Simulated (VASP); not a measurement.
# GaPO4 (P3_121) in VASP: electric field gradients with r2SCAN

Aim: the electric field gradients of GaPO4 with r2SCAN.

Everything below comes from runs of VASP 6.6.1. Logs are shortened: lines on timing, memory, paths and dates and some standing lists are left out, and cuts for length are marked.

## (1) The cell of the first run

It takes space group P3_121 (No. 152, trigonal). Conventional cell: a = 4.873 Å, b = 4.873 Å, c = 11.032 Å, α = 90.00°, β = 90.00°, γ = 120.00°. Within 2.4 Å of Ga (site symmetry 2) lie 4 O at 1.83 to 1.84 Å. P (site symmetry 2) has 4 O at 1.55 Å within 2.1 Å. O (site symmetry 1) has 1 P at 1.55 Å and 1 Ga at 1.83 Å within 2.1 Å. O (site symmetry 1) has 1 P at 1.55 Å and 1 Ga at 1.84 Å within 2.1 Å.

## (2) Electric field gradients, r2SCAN

Contents of POSCAR:

```
GaPO4
1.0
    4.8730000000      0.0000000000      0.0000000000
   -2.4365000000      4.2201417926      0.0000000000
    0.0000000000      0.0000000000     11.0320000000
Ga P O
3 3 12
Direct
    0.4514910050      0.0000000000      0.3333333333
    0.0000000000      0.4514910050      0.6666666667
    0.5485089950      0.5485089950      0.0000000000
    0.4507644121      0.0000000000      0.8333333333
    0.0000000000      0.4507644121      0.1666666667
    0.5492355879      0.5492355879      0.5000000000
    0.4038659162      0.3274957214      0.3893690886
    0.6725042786      0.0763701949      0.7227024219
    0.9236298051      0.5961340838      0.0560357552
    0.3274957214      0.4038659162      0.6106309114
    0.0763701949      0.6725042786      0.2772975781
    0.5961340838      0.9236298051      0.9439642448
    0.4022660284      0.2801761112      0.8682510123
    0.7198238888      0.1220899172      0.2015843456
    0.8779100828      0.5977339716      0.5349176789
    0.2801761112      0.4022660284      0.1317489877
    0.1220899172      0.7198238888      0.7984156544
    0.5977339716      0.8779100828      0.4650823211
```

Contents of INCAR.step1:

```
SYSTEM = GaPO4
PREC = Accurate
ENCUT = 520
ISMEAR = -1
SIGMA = 0.02
LREAL = Auto
LASPH = .TRUE.
NELM = 100
NBANDS = 78
GGA = PE
ALGO = Normal
EDIFF = 1E-4
LWAVE = .TRUE.
LCHARG = .FALSE.
```

Contents of INCAR.step2:

```
SYSTEM = GaPO4
PREC = Accurate
ENCUT = 520
EDIFF = 1E-8
ISMEAR = -1
SIGMA = 0.02
LREAL = Auto
LASPH = .TRUE.
NELM = 100
ALGO = Normal
ISIF = 2
LWAVE = .FALSE.
LCHARG = .FALSE.
METAGGA = R2SCAN
LMIXTAU = .TRUE.
LEFG = .TRUE.
NBANDS = 78
ISTART = 1
```

Contents of KPOINTS:

```
Automatic mesh
0
G
  5 5 2
  0 0 0
```

Potentials or basis: VASP PAW PBE potentials, release 64 (Ga_d, P, O).

Launch:

```bash
> cat potpaw_PBE.64/Ga_d/POTCAR potpaw_PBE.64/P/POTCAR potpaw_PBE.64/O/POTCAR > POTCAR
> cp INCAR.step1 INCAR
> mpirun -np 1 vasp_std > vasp.out
> cp INCAR.step2 INCAR
> mpirun -np 1 vasp_std > vasp.out
```

OUTCAR:

```text
SYSTEM = GaPO4
   PREC = Accurate
   ENCUT = 520
   EDIFF = 1E-8
   ISMEAR = -1
   LREAL = Auto
   LASPH = .TRUE.
   NELM = 100
   ISIF = 2
   METAGGA = R2SCAN
   ISTART = 1

 ion  position               nearest neighbor table
   1  0.451  0.000  0.333-  11 1.83   7 1.83  14 1.84  18 1.84
   2  0.000  0.451  0.667-   8 1.83  10 1.83  17 1.84  15 1.84
   3  0.549  0.549  0.000-  12 1.83   9 1.83  13 1.84  16 1.84
   4  0.451  0.000  0.833-  17 1.55  13 1.55   8 1.55  12 1.55
   5  0.000  0.451  0.167-  14 1.55  16 1.55  11 1.55   9 1.55
   6  0.549  0.549  0.500-  18 1.55  15 1.55   7 1.55  10 1.55
   7  0.404  0.327  0.389-   6 1.55   1 1.83
   8  0.673  0.076  0.723-   4 1.55   2 1.83
   9  0.924  0.596  0.056-   5 1.55   3 1.83
  10  0.327  0.404  0.611-   6 1.55   2 1.83
  11  0.076  0.673  0.277-   5 1.55   1 1.83
  12  0.596  0.924  0.944-   4 1.55   3 1.83
  13  0.402  0.280  0.868-   4 1.55   3 1.84
  14  0.720  0.122  0.202-   5 1.55   1 1.84
  15  0.878  0.598  0.535-   6 1.55   2 1.84
  16  0.280  0.402  0.132-   5 1.55   3 1.84
  17  0.122  0.720  0.798-   4 1.55   2 1.84
  18  0.598  0.878  0.465-   6 1.55   1 1.84

  LATTYP: Found a hexagonal cell.
 ALAT       =     4.8730000000
 C/A-ratio  =     2.2639031397

  Lattice vectors:

 A1 = (   4.8730000000,   0.0000000000,   0.0000000000)
 A2 = (  -2.4365000000,   4.2201417926,   0.0000000000)
 A3 = (   0.0000000000,   0.0000000000,  11.0320000000)

Analysis of symmetry for initial positions (statically):
=====================================================================
 Subroutine PRICEL returns:
 Original cell was already a primitive cell.

 Routine SETGRP: Setting up the symmetry group for a
 hexagonal supercell.

 Subroutine GETGRP returns: Found  6 space group operations
 (whereof  2 operations were pure point group operations)
 out of a pool of 24 trial point group operations.

The static configuration has the point symmetry C_2 .
 The point group associated with its full space group is D_3 .

Analysis of symmetry for dynamics (positions and initial velocities):
=====================================================================
 Subroutine PRICEL returns:
 Original cell was already a primitive cell.

 Routine SETGRP: Setting up the symmetry group for a
 hexagonal supercell.

 Subroutine GETGRP returns: Found  6 space group operations
 (whereof  2 operations were pure point group operations)
 out of a pool of 24 trial point group operations.

The dynamic configuration has the point symmetry C_2 .
 The point group associated with its full space group is D_3 .

 Subroutine INISYM returns: Found  6 space group operations
 (whereof  2 operations are pure point group operations),
 and found     1 'primitive' translations

----------------------------------------------------------------------------------------

                                     Primitive cell

  volume of cell :     226.8703

  direct lattice vectors                    reciprocal lattice vectors
     4.873000000  0.000000000  0.000000000     0.205212395  0.118479431  0.000000000
    -2.436500000  4.220141793  0.000000000     0.000000000  0.236958863  0.000000000
     0.000000000  0.000000000 11.032000000     0.000000000  0.000000000  0.090645395

  length of vectors
     4.873000000  4.873000000 11.032000000     0.236958863  0.236958863  0.090645395

  position of ions in fractional coordinates (direct lattice)
     0.451491005  0.000000000  0.333333333
     0.000000000  0.451491005  0.666666667
     0.548508995  0.548508995  0.000000000
     0.450764412  0.000000000  0.833333333
     0.000000000  0.450764412  0.166666667
     0.549235588  0.549235588  0.500000000
[... 10 lines left out ...]
     0.122089917  0.719823889  0.798415654
     0.597733972  0.877910083  0.465082321

  ion indices of the primitive-cell ions
   primitive index   ion index
                 1           1
                 2           2
                 3           3
                 4           4
                 5           5
                 6           6
[... 10 lines left out ...]
                17          17
                18          18

----------------------------------------------------------------------------------------

 KPOINTS: Automatic mesh

[... 36 lines left out ...]
   total plane-waves  NPLWV = 108864
   dimension x,y,z NGX =    36 NGY =   36 NGZ =   84
   dimension x,y,z NGXF=    72 NGYF=   72 NGZF=  168
   ions per type =               3   3  12
   NGX,Y,Z   is equivalent  to a cutoff of  12.28, 12.28, 12.66 a.u.
   NGXF,Y,Z  is equivalent  to a cutoff of  24.56, 24.56, 25.32 a.u.
 SYSTEM =  GaPO4
   PREC   = accura    normal or accurate (medium, high low for compatibility)
   ISTART =      1    job   : 0-new  1-cont  2-samecut
   ICHARG =      0    charge: 1-file 2-atom 10-const
   ISPIN  =      1    spin polarized calculation?
   LNONCOLLINEAR =      F non collinear calculations
   LSORBIT =      F    spin-orbit coupling
   LASPH  =      T    aspherical Exc in radial PAW
   ENCUT  =  520.0 eV  38.22 Ry    6.18 a.u.   9.06  9.06 20.51*2*pi/ulx,y,z
   NELM   =    100;   NELMIN=  2; NELMDL=  0     # of ELM steps
   EDIFF  = 0.1E-07   stopping-criterion for ELM
   LREAL  =      T    real-space projection
   EDIFFG = 0.1E-06   stopping-criterion for IOM
   NSW    =      0    number of steps for IOM
   IBRION =     -1    ionic relax: 0-MD 1-quasi-New 2-CG
   NFREE  =      0    steps in history (QN), initial steepest desc. (CG)
   ISIF   =      2    stress and relaxation
   ISYM   =      2    0-nonsym 1-usesym 2-fastsym
   POTIM  = 0.5000    time-step for ionic-motion
   TEBEG  =    0.0;   TEEND  =   0.0 temperature during run
   PSTRESS=    0.0 pullay stress
   NELECT =     126.0000    total number of electrons
   NUPDOWN=      -1.0000    fix difference up-down
   EMIN   =  10.00;   EMAX   =-10.00  energy-range for DOS
   EFERMI =   0.00;   METHOD = LEGACY
   ISMEAR =    -1;   SIGMA  =   0.02  broadening in eV -4-tet -1-fermi 0-gaus
   EFERMI_NEDOS =   21; number of points for ismear=-14 and -15
   IALGO  =     38    algorithm
   IMIX   =      4    mixing-type and parameters
     AMIX     =   0.40;   BMIX     =  1.00
     AMIX_MAG =   1.60;   BMIX_MAG =  1.00
  volume/ion in A,a.u.               =      12.60        85.06
  Fermi-wavevector in a.u.,A,eV,Ry     =   1.345672  2.542951 24.637868  1.810832
  Thomas-Fermi vector in A             =   2.473566
   LORBIT       =      0    0 simple, 1 ext, 2 COOP (PROOUT), +10 PAW based schemes
   METAGGA = R2SCAN    functional components
   LHFCALC =     F    Hartree Fock is set to
   AEXX    =    0.0000 exact exchange contribution
   IVDW    =     0    specifies the selected vdW correction
   LEPSILON=     F    determine dielectric tensor
   LRPA    =     F    only Hartree local field effects (RPA)
 non-spin polarized calculation
  energy-cutoff  :      520.00
  volume of cell :      226.87
 maximum number of plane-waves:      6131
   NGX = 19   NGY = 19   NGZ = 41

 number of electron     126.0000000 magnetization

 Free energy of the ion-electron system (eV)
  ---------------------------------------------------
  ext. energy  EPLUGINS =         0.00000000
  ---------------------------------------------------
  free energy    TOTEN  =      -174.69582320 eV

  energy without entropy =     -174.69582320  energy(sigma->0) =     -174.69582320

 E-fermi :   0.9927     XC(G=0): -10.3367

 val. band max:        0.5225888781   @ k =   0.4000   0.2000   0.0000
 cond. band min:       5.7433763822   @ k =   0.0000   0.0000   0.0000
 fundamental gap:      5.2207875041
 Fermi energy:         0.9927441497

 k-point     1 :       0.0000    0.0000    0.0000
  band No.  band energies     occupation
      1     -20.8011      2.00000
      2     -20.5867      2.00000
      3     -20.5867      2.00000
      4     -18.4388      2.00000
      5     -18.4388      2.00000
      6     -18.2328      2.00000
[... 769 lines left out ...]
     74      11.3407      0.00000
     75      11.3493      0.00000
 [bands above 75 left out]

------------------------ aborting loop because EDIFF is reached ----------------------------------------

  FORCE on cell =-STRESS in cart. coord.  units (eV):
  Direction    XX          YY          ZZ          XY          YZ          ZX
  --------------------------------------------------------------------------------------
  -------------------------------------------------------------------------------------
  Total       -4.5681968     -4.5681968     -4.2401483      0.0000000      0.0000000      0.0000000
  in kB      -32.2609894    -32.2609894    -29.9442832      0.0000000      0.0000000      0.0000000
  external PRESSURE =     -31.4887540 kB  Pullay stress =       0.0000000 kB

 VOLUME and BASIS-vectors are now :
 -----------------------------------------------------------------------------
  energy-cutoff  :      520.00
  volume of cell :      226.87
      direct lattice vectors                 reciprocal lattice vectors
     4.873000000  0.000000000  0.000000000     0.205212395  0.118479431  0.000000000
    -2.436500000  4.220141793  0.000000000     0.000000000  0.236958863  0.000000000
     0.000000000  0.000000000 11.032000000     0.000000000  0.000000000  0.090645395

 POSITION                                       TOTAL-FORCE (eV/Angst)
 -----------------------------------------------------------------------------------
      2.20012      0.00000      3.67733        -0.043777      0.000000      0.000000
     -1.10006      1.90536      7.35467         0.021888     -0.037912      0.000000
      1.33644      2.31479      0.00000         0.021888      0.037912      0.000000
      2.19657      0.00000      9.19333        -0.078056      0.000000      0.000000
     -1.09829      1.90229      1.83867         0.039028     -0.067598      0.000000
      1.33821      2.31785      5.51600         0.039028      0.067598      0.000000
[... 10 lines left out ...]
     -1.15891      3.03776      8.80812         0.461207      0.370953     -0.005257
      0.77373      3.70491      5.13079         0.090651     -0.584894     -0.005257
 -----------------------------------------------------------------------------------
    total drift:                                0.000313      0.000542      0.000002

  FREE ENERGIE OF THE ION-ELECTRON SYSTEM (eV)
  ---------------------------------------------------
  free  energy   TOTEN  =      -174.6958231971 eV

  energy  without entropy=     -174.6958231971  energy(sigma->0) =     -174.69582320

 Electric field gradients (V/A^2)
---------------------------------------------------------------------
 ion       V_xx      V_yy      V_zz      V_xy      V_xz      V_yz
---------------------------------------------------------------------
   1      24.577    -8.573   -16.004    -0.002     0.000    -7.530
   2      -0.284    16.288   -16.004   -14.355     6.521     3.765
   3      -0.285    16.286   -16.001    14.351    -6.521     3.765
   4       2.266    -1.373    -0.893     0.000     0.000    -2.429
   5      -0.464     1.356    -0.893    -1.576     2.104     1.214
   6      -0.463     1.356    -0.892     1.575    -2.103     1.214
[... 10 lines left out ...]
  17     -21.590    30.890    -9.300    62.210    17.903    68.931
  18     -36.106    45.405    -9.299   -53.836    50.745   -49.970
---------------------------------------------------------------------

 Electric field gradients after diagonalization (V/A^2)
 (convention: |V_zz| > |V_xx| > |V_yy|)
----------------------------------------------------------------------
 ion       V_xx      V_yy      V_zz     asymmetry (V_yy - V_xx)/ V_zz
----------------------------------------------------------------------
   1     -20.685    -3.892    24.577       0.683
   2     -20.685    -3.892    24.577       0.683
   3     -20.682    -3.889    24.572       0.683
   4       2.266     1.308    -3.574       0.268
   5       2.266     1.308    -3.574       0.268
   6       2.265     1.308    -3.573       0.268
[... 10 lines left out ...]
  17     -77.197   -33.693   110.890       0.392
  18     -77.199   -33.695   110.894       0.392
----------------------------------------------------------------------

           NMR quadrupolar parameters

 Cq : quadrupolar parameter    Cq=e*Q*V_zz/h
 eta: asymmetry parameters     (V_yy - V_xx)/ V_zz
 Q  : nuclear electric quadrupole moment in mb (millibarn)
----------------------------------------------------------------------
 ion       Cq(MHz)       eta       Q (mb)
----------------------------------------------------------------------
   1       0.059       0.683       1.000
   2       0.059       0.683       1.000
   3       0.059       0.683       1.000
   4      -0.009       0.268       1.000
   5      -0.009       0.268       1.000
   6      -0.009       0.268       1.000
[... 10 lines left out ...]
  17       0.268       0.392       1.000
  18       0.268       0.392       1.000
----------------------------------------------------------------------
```

Wall time 12 min (1 thread of Intel Xeon Platinum 8488C (Sapphire Rapids), shared host); peak memory 0.41 GiB.

Results:

```
Free energy            : -174.6958 eV
Pressure               : -3.1 GPa
Largest force          : 0.626 eV/Å
Band gap on the k mesh : 5.22 eV, indirect (least direct gap 5.30 eV)
```

Forces in eV/Å, atoms in the order of the input:
```
Ga  -0.044  0.000  0.000
Ga   0.022 -0.038  0.000
Ga   0.022  0.038  0.000
P   -0.078  0.000  0.000
P    0.039 -0.068  0.000
P    0.039  0.068  0.000
O    0.229  0.277  0.512
O   -0.355  0.059  0.512
O    0.126 -0.337  0.512
O    0.126  0.337 -0.512
O    0.229 -0.277 -0.512
O   -0.355 -0.059 -0.512
O    0.461 -0.371  0.005
O    0.091  0.585  0.005
O   -0.552 -0.214  0.005
O   -0.552  0.214 -0.005
O    0.461  0.371 -0.005
O    0.091 -0.585 -0.005
```

Electric field gradients, principal values (V/Å²):
| atom | least | middle | greatest (by size) |
| --- | --- | --- | --- |
| 1 Ga | -3.892 | -20.685 | 24.577 |
| 2 Ga | -3.892 | -20.685 | 24.577 |
| 3 Ga | -3.889 | -20.682 | 24.572 |
| 4 P | 1.308 | 2.266 | -3.574 |
| 5 P | 1.308 | 2.266 | -3.574 |
| 6 P | 1.308 | 2.265 | -3.573 |
| 7 O | -29.216 | -83.583 | 112.799 |
| 8 O | -29.218 | -83.581 | 112.799 |
| 9 O | -29.220 | -83.580 | 112.801 |
| 10 O | -29.216 | -83.583 | 112.799 |
| 11 O | -29.218 | -83.581 | 112.799 |
| 12 O | -29.220 | -83.580 | 112.801 |
| 13 O | -33.692 | -77.202 | 110.894 |
| 14 O | -33.693 | -77.197 | 110.890 |
| 15 O | -33.695 | -77.199 | 110.894 |
| 16 O | -33.692 | -77.202 | 110.894 |
| 17 O | -33.693 | -77.197 | 110.890 |
| 18 O | -33.695 | -77.199 | 110.894 |

Caveat: without QUAD_EFG the Cq values of the log hold for a quadrupole moment of 1 mb, not for the nuclei; the PAW data sets were made with another functional, which shifts forces and pressure a little.
